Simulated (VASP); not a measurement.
# LaCuSeO (P4/nmm) in VASP: electric field gradients with r2SCAN

Aim: the electric field gradients of LaCuSeO with r2SCAN.

Program: VASP 6.6.1. These are calculated values, not measurements. Logs are shortened: lines on timing, memory, paths and dates and some standing lists are left out, and cuts for length are marked.

**Experimental background.**

From “Optimizing accuracy and efficacy in data-driven materials discovery for the solar production of hydrogen”, 2021, arxiv:2102.01154, for a bulk crystal of LaCuSeO: band gap 2.82 eV.

How close the calculation comes is told below.

**1. The cell of the first run**

The structure is tetragonal, space group P4/nmm (No. 129). The conventional cell has a = 4.067 Å, b = 4.067 Å, c = 8.797 Å, α = 90.00°, β = 90.00°, γ = 90.00°. Within 3.1 Å of La (site symmetry 4mm) lie 4 O at 2.38 Å. Cu (site symmetry -4m2) has 4 Se at 2.52 Å and 4 Cu at 2.88 Å within 3.3 Å. Within 3.4 Å of Se (site symmetry 4mm) lie 4 Cu at 2.52 Å and 4 La at 3.33 Å. O (site symmetry -4m2) has 4 La at 2.38 Å and 4 O at 2.88 Å within 3.1 Å.

**2. Electric field gradients, r2SCAN**

POSCAR

```
LaCuSeO
1.0
    4.0671200000      0.0000000000      0.0000000000
    0.0000000000      4.0671200000      0.0000000000
    0.0000000000      0.0000000000      8.7975000000
La Cu Se O
2 2 2 2
Direct
    0.5000000000      0.0000000000      0.1398000000
    0.0000000000      0.5000000000      0.8602000000
    0.5000000000      0.5000000000      0.5000000000
    0.0000000000      0.0000000000      0.5000000000
    0.5000000000      0.0000000000      0.6698000000
    0.0000000000      0.5000000000      0.3302000000
    0.5000000000      0.5000000000      0.0000000000
    0.0000000000      0.0000000000      0.0000000000
```

INCAR.step1

```
SYSTEM = LaCuSeO
PREC = Accurate ; ENCUT = 520
ISMEAR = 0 ; SIGMA = 0.01
LREAL = .False. ; LASPH = .True.
NELM = 60 ; NBANDS = 44
GGA = PE ; ALGO = Normal
EDIFF = 1E-4 ; LWAVE = .True.
LCHARG = .False.
```

INCAR.step2

```
SYSTEM = LaCuSeO
PREC = Accurate ; ENCUT = 520
EDIFF = 1E-8 ; ISMEAR = 0
SIGMA = 0.01 ; LREAL = .False.
LASPH = .True. ; NELM = 60
ALGO = Normal ; ISIF = 2
LWAVE = .False. ; LCHARG = .False.
METAGGA = R2SCAN ; LMIXTAU = .True.
LEFG = .True. ; NBANDS = 44
ISTART = 1
```

KPOINTS

```
regular mesh
0
Gamma
  6 6 3
  0 0 0
```

Potentials or basis: VASP PAW PBE potentials, release 64 (La, Cu, Se, O).

Started as:

```console
$ cat potpaw_PBE.64/La/POTCAR potpaw_PBE.64/Cu/POTCAR potpaw_PBE.64/Se/POTCAR potpaw_PBE.64/O/POTCAR > POTCAR
$ cp INCAR.step1 INCAR
$ mpirun -np 1 vasp_std > vasp.out
$ cp INCAR.step2 INCAR
$ mpirun -np 1 vasp_std > vasp.out
```

OUTCAR:

```text
SYSTEM = LaCuSeO
   PREC = Accurate
   ENCUT = 520
   EDIFF = 1E-8
   ISMEAR = 0
   LREAL = .False.
   LASPH = .True.
   NELM = 60
   ISIF = 2
   METAGGA = R2SCAN
   ISTART = 1

 ion  position               nearest neighbor table
   1  0.500  0.000  0.140-   7 2.38   8 2.38   7 2.38   8 2.38
   2  0.000  0.500  0.860-   7 2.38   8 2.38   8 2.38   7 2.38
   3  0.500  0.500  0.500-   5 2.52   6 2.52   5 2.52   6 2.52
   4  0.000  0.000  0.500-   5 2.52   6 2.52   6 2.52   5 2.52
   5  0.500  0.000  0.670-   3 2.52   4 2.52   3 2.52   4 2.52
   6  0.000  0.500  0.330-   3 2.52   4 2.52   4 2.52   3 2.52
   7  0.500  0.500  0.000-   1 2.38   2 2.38   1 2.38   2 2.38
   8  0.000  0.000  0.000-   1 2.38   2 2.38   2 2.38   1 2.38

  LATTYP: Found a simple tetragonal cell.
 ALAT       =     4.0671200000
 C/A-ratio  =     2.1630785421

  Lattice vectors:

 A1 = (   4.0671200000,   0.0000000000,   0.0000000000)
 A2 = (   0.0000000000,   4.0671200000,   0.0000000000)
 A3 = (   0.0000000000,   0.0000000000,   8.7975000000)

Analysis of symmetry for initial positions (statically):
=====================================================================
 Subroutine PRICEL returns:
 Original cell was already a primitive cell.

 Routine SETGRP: Setting up the symmetry group for a
 simple tetragonal supercell.

 Subroutine GETGRP returns: Found 16 space group operations
 (whereof  8 operations were pure point group operations)
 out of a pool of 16 trial point group operations.

The static configuration has the point symmetry D_2d.
 The point group associated with its full space group is D_4h.

Analysis of symmetry for dynamics (positions and initial velocities):
=====================================================================
 Subroutine PRICEL returns:
 Original cell was already a primitive cell.

 Routine SETGRP: Setting up the symmetry group for a
 simple tetragonal supercell.

 Subroutine GETGRP returns: Found 16 space group operations
 (whereof  8 operations were pure point group operations)
 out of a pool of 16 trial point group operations.

The dynamic configuration has the point symmetry D_2d.
 The point group associated with its full space group is D_4h.

 Subroutine INISYM returns: Found 16 space group operations
 (whereof  8 operations are pure point group operations),
 and found     1 'primitive' translations

----------------------------------------------------------------------------------------

                                     Primitive cell

  volume of cell :     145.5235

  direct lattice vectors                    reciprocal lattice vectors
     4.067120000  0.000000000  0.000000000     0.245874230  0.000000000  0.000000000
     0.000000000  4.067120000  0.000000000     0.000000000  0.245874230  0.000000000
     0.000000000  0.000000000  8.797500000     0.000000000  0.000000000  0.113668656

  length of vectors
     4.067120000  4.067120000  8.797500000     0.245874230  0.245874230  0.113668656

  position of ions in fractional coordinates (direct lattice)
     0.500000000  0.000000000  0.139800000
     0.000000000  0.500000000  0.860200000
     0.500000000  0.500000000  0.500000000
     0.000000000  0.000000000  0.500000000
     0.500000000  0.000000000  0.669800000
     0.000000000  0.500000000  0.330200000
     0.500000000  0.500000000  0.000000000
     0.000000000  0.000000000  0.000000000

  ion indices of the primitive-cell ions
   primitive index   ion index
                 1           1
                 2           2
                 3           3
                 4           4
                 5           5
                 6           6
                 7           7
                 8           8

----------------------------------------------------------------------------------------

[... 67 lines left out ...]
   NSW    =      0    number of steps for IOM
   IBRION =     -1    ionic relax: 0-MD 1-quasi-New 2-CG
   NFREE  =      0    steps in history (QN), initial steepest desc. (CG)
   ISIF   =      2    stress and relaxation
   ISYM   =      2    0-nonsym 1-usesym 2-fastsym
   POTIM  = 0.5000    time-step for ionic-motion
   TEBEG  =    0.0;   TEEND  =   0.0 temperature during run
   PSTRESS=    0.0 pullay stress
   NELECT =      68.0000    total number of electrons
   NUPDOWN=      -1.0000    fix difference up-down
   EMIN   =  10.00;   EMAX   =-10.00  energy-range for DOS
   EFERMI =   0.00;   METHOD = LEGACY
   ISMEAR =     0;   SIGMA  =   0.01  broadening in eV -4-tet -1-fermi 0-gaus
   EFERMI_NEDOS =   21; number of points for ismear=-14 and -15
   IALGO  =     38    algorithm
   IMIX   =      4    mixing-type and parameters
     AMIX     =   0.40;   BMIX     =  1.00
     AMIX_MAG =   1.60;   BMIX_MAG =  1.00
  volume/ion in A,a.u.               =      18.19       122.76
  Fermi-wavevector in a.u.,A,eV,Ry     =   1.270379  2.400669 21.957945  1.613863
  Thomas-Fermi vector in A             =   2.403370
   LORBIT       =      0    0 simple, 1 ext, 2 COOP (PROOUT), +10 PAW based schemes
   METAGGA = R2SCAN    functional components
   LHFCALC =     F    Hartree Fock is set to
   AEXX    =    0.0000 exact exchange contribution
   IVDW    =     0    specifies the selected vdW correction
   LEPSILON=     F    determine dielectric tensor
   LRPA    =     F    only Hartree local field effects (RPA)
 non-spin polarized calculation
 Gauss-broadening in eV      SIGMA  =   0.01
  energy-cutoff  :      520.00
  volume of cell :      145.52
 maximum number of plane-waves:      3949
   NGX = 15   NGY = 15   NGZ = 33

 number of electron      67.9999960 magnetization

 Free energy of the ion-electron system (eV)
  ---------------------------------------------------
  ext. energy  EPLUGINS =         0.00000000
  ---------------------------------------------------
  free energy    TOTEN  =      -139.69041187 eV

  energy without entropy =     -139.69041187  energy(sigma->0) =     -139.69041187

 E-fermi :   6.9001     XC(G=0): -11.1361

 val. band max:        6.8461234308   @ k =   0.0000   0.0000   0.0000
 cond. band min:       8.7601808273   @ k =   0.0000   0.0000   0.0000
 fundamental gap:      1.9140573964
 Fermi energy:         6.9000706059

 k-point     1 :       0.0000    0.0000    0.0000
  band No.  band energies     occupation
      1     -26.2420      2.00000
      2     -26.0199      2.00000
      3     -13.2957      2.00000
      4     -12.0738      2.00000
      5      -9.6413      2.00000
      6      -9.6413      2.00000
[... 929 lines left out ...]
     43      10.5053      0.00000
     44      10.5070      0.00000

------------------------ aborting loop because EDIFF is reached ----------------------------------------

  FORCE on cell =-STRESS in cart. coord.  units (eV):
  Direction    XX          YY          ZZ          XY          YZ          ZX
  --------------------------------------------------------------------------------------
  -------------------------------------------------------------------------------------
  Total       -0.6755941     -0.6755941     -0.3177488      0.0000000      0.0000000      0.0000000
  in kB       -7.4381197     -7.4381197     -3.4983341      0.0000000      0.0000000      0.0000000
  external PRESSURE =      -6.1248578 kB  Pullay stress =       0.0000000 kB

 VOLUME and BASIS-vectors are now :
 -----------------------------------------------------------------------------
  energy-cutoff  :      520.00
  volume of cell :      145.52
      direct lattice vectors                 reciprocal lattice vectors
     4.067120000  0.000000000  0.000000000     0.245874230  0.000000000  0.000000000
     0.000000000  4.067120000  0.000000000     0.000000000  0.245874230  0.000000000
     0.000000000  0.000000000  8.797500000     0.000000000  0.000000000  0.113668656

 POSITION                                       TOTAL-FORCE (eV/Angst)
 -----------------------------------------------------------------------------------
      2.03356      0.00000      1.22989         0.000000      0.000000     -0.029711
      0.00000      2.03356      7.56761        -0.000000     -0.000000      0.029711
      2.03356      2.03356      4.39875        -0.000000      0.000000      0.000000
      0.00000      0.00000      4.39875         0.000000     -0.000000      0.000000
      2.03356      0.00000      5.89257         0.000000     -0.000000     -0.200699
      0.00000      2.03356      2.90493        -0.000000     -0.000000      0.200699
      2.03356      2.03356      0.00000        -0.000000      0.000000      0.000000
      0.00000      0.00000      0.00000        -0.000000     -0.000000      0.000000
 -----------------------------------------------------------------------------------
    total drift:                                0.000000      0.000000      0.000000

  FREE ENERGIE OF THE ION-ELECTRON SYSTEM (eV)
  ---------------------------------------------------
  free  energy   TOTEN  =      -139.6904118653 eV

  energy  without entropy=     -139.6904118653  energy(sigma->0) =     -139.69041187

 Electric field gradients (V/A^2)
---------------------------------------------------------------------
 ion       V_xx      V_yy      V_zz      V_xy      V_xz      V_yz
---------------------------------------------------------------------
   1     -40.123   -40.123    80.245    -0.000    -0.000    -0.000
   2     -40.123   -40.123    80.245     0.000     0.000     0.000
   3      -0.545    -0.545     1.091    -0.000    -0.000    -0.000
   4      -0.545    -0.545     1.091    -0.000     0.000     0.000
   5       0.675     0.675    -1.351     0.000    -0.000    -0.000
   6       0.675     0.675    -1.351     0.000     0.000    -0.000
   7      -3.283    -3.283     6.565    -0.000     0.000    -0.000
   8      -3.283    -3.283     6.565    -0.000     0.000     0.000
---------------------------------------------------------------------

 Electric field gradients after diagonalization (V/A^2)
 (convention: |V_zz| > |V_xx| > |V_yy|)
----------------------------------------------------------------------
 ion       V_xx      V_yy      V_zz     asymmetry (V_yy - V_xx)/ V_zz
----------------------------------------------------------------------
   1     -40.123   -40.123    80.245       0.000
   2     -40.123   -40.123    80.245       0.000
   3      -0.545    -0.545     1.091       0.000
   4      -0.545    -0.545     1.091       0.000
   5       0.675     0.675    -1.351       0.000
   6       0.675     0.675    -1.351       0.000
   7      -3.283    -3.283     6.565       0.000
   8      -3.283    -3.283     6.565       0.000
----------------------------------------------------------------------

           NMR quadrupolar parameters

 Cq : quadrupolar parameter    Cq=e*Q*V_zz/h
 eta: asymmetry parameters     (V_yy - V_xx)/ V_zz
 Q  : nuclear electric quadrupole moment in mb (millibarn)
----------------------------------------------------------------------
 ion       Cq(MHz)       eta       Q (mb)
----------------------------------------------------------------------
   1       0.194       0.000       1.000
   2       0.194       0.000       1.000
   3       0.003       0.000       1.000
   4       0.003       0.000       1.000
   5      -0.003       0.000       1.000
   6      -0.003       0.000       1.000
   7       0.016       0.000       1.000
   8       0.016       0.000       1.000
----------------------------------------------------------------------
```

It took 16 min on 1 thread of Intel Xeon Platinum 8259CL at 2.50GHz (Skylake/Cascade Lake), shared host; peak memory 0.35 GiB.

What came out:

```
Free energy                             : -139.6904 eV
Pressure                                : -0.6 GPa
Largest force                           : 0.201 eV/Å
Band gap on the k mesh                  : 1.91 eV
Largest electric field gradient by atom : La +80.2; Cu +1.1; Se -1.4; O +6.6 V/Å²
```

Forces in eV/Å, atoms in the order of the input:
```
La   0.000  0.000 -0.030
La   0.000  0.000  0.030
Cu   0.000  0.000  0.000
Cu   0.000  0.000  0.000
Se   0.000  0.000 -0.201
Se   0.000  0.000  0.201
O    0.000  0.000  0.000
O    0.000  0.000  0.000
```

Levels at points of the mesh, in eV from the valence-band top:
| k point | band 32 | band 33 | band 34 | band 35 | band 36 | band 37 |
| --- | --- | --- | --- | --- | --- | --- |
| (0.00, 0.00, 0.00) | -0.52 | 0.00 | 0.00 | 1.91 | 2.05 | 2.44 |
| (0.50, 0.00, 0.00) | -0.84 | -0.69 | -0.69 | 2.45 | 2.45 | 2.82 |
| (0.50, 0.50, 0.00) | -1.84 | -1.17 | -1.17 | 2.70 | 2.70 | 3.15 |

Electric field gradients, principal values (V/Å²):
```csv
atom,least,middle,greatest (by size)
1 La,-40.123,-40.123,80.245
2 La,-40.123,-40.123,80.245
3 Cu,-0.545,-0.545,1.091
4 Cu,-0.545,-0.545,1.091
5 Se,0.675,0.675,-1.351
6 Se,0.675,0.675,-1.351
7 O,-3.283,-3.283,6.565
8 O,-3.283,-3.283,6.565
```

Caveat: without QUAD_EFG the Cq values of the log hold for a quadrupole moment of 1 mb, not for the nuclei; the PAW data sets were made with another functional, which shifts forces and pressure a little; spin-orbit coupling is left out, which moves the levels of the heavy elements.

**3. Against experiment**

Step 2. Measured gap of LaCuSeO: 2.82 eV (quoted in “Optimizing accuracy and efficacy in data-driven materials discovery for the solar production of hydrogen”, 2021, arxiv:2102.01154). This calculation gives 1.91 eV (-0.91 eV). Spin-orbit coupling on La, Se is left out. The value is that of r2SCAN on a finite k mesh, which can miss the band edges, without temperature or zero-point motion.
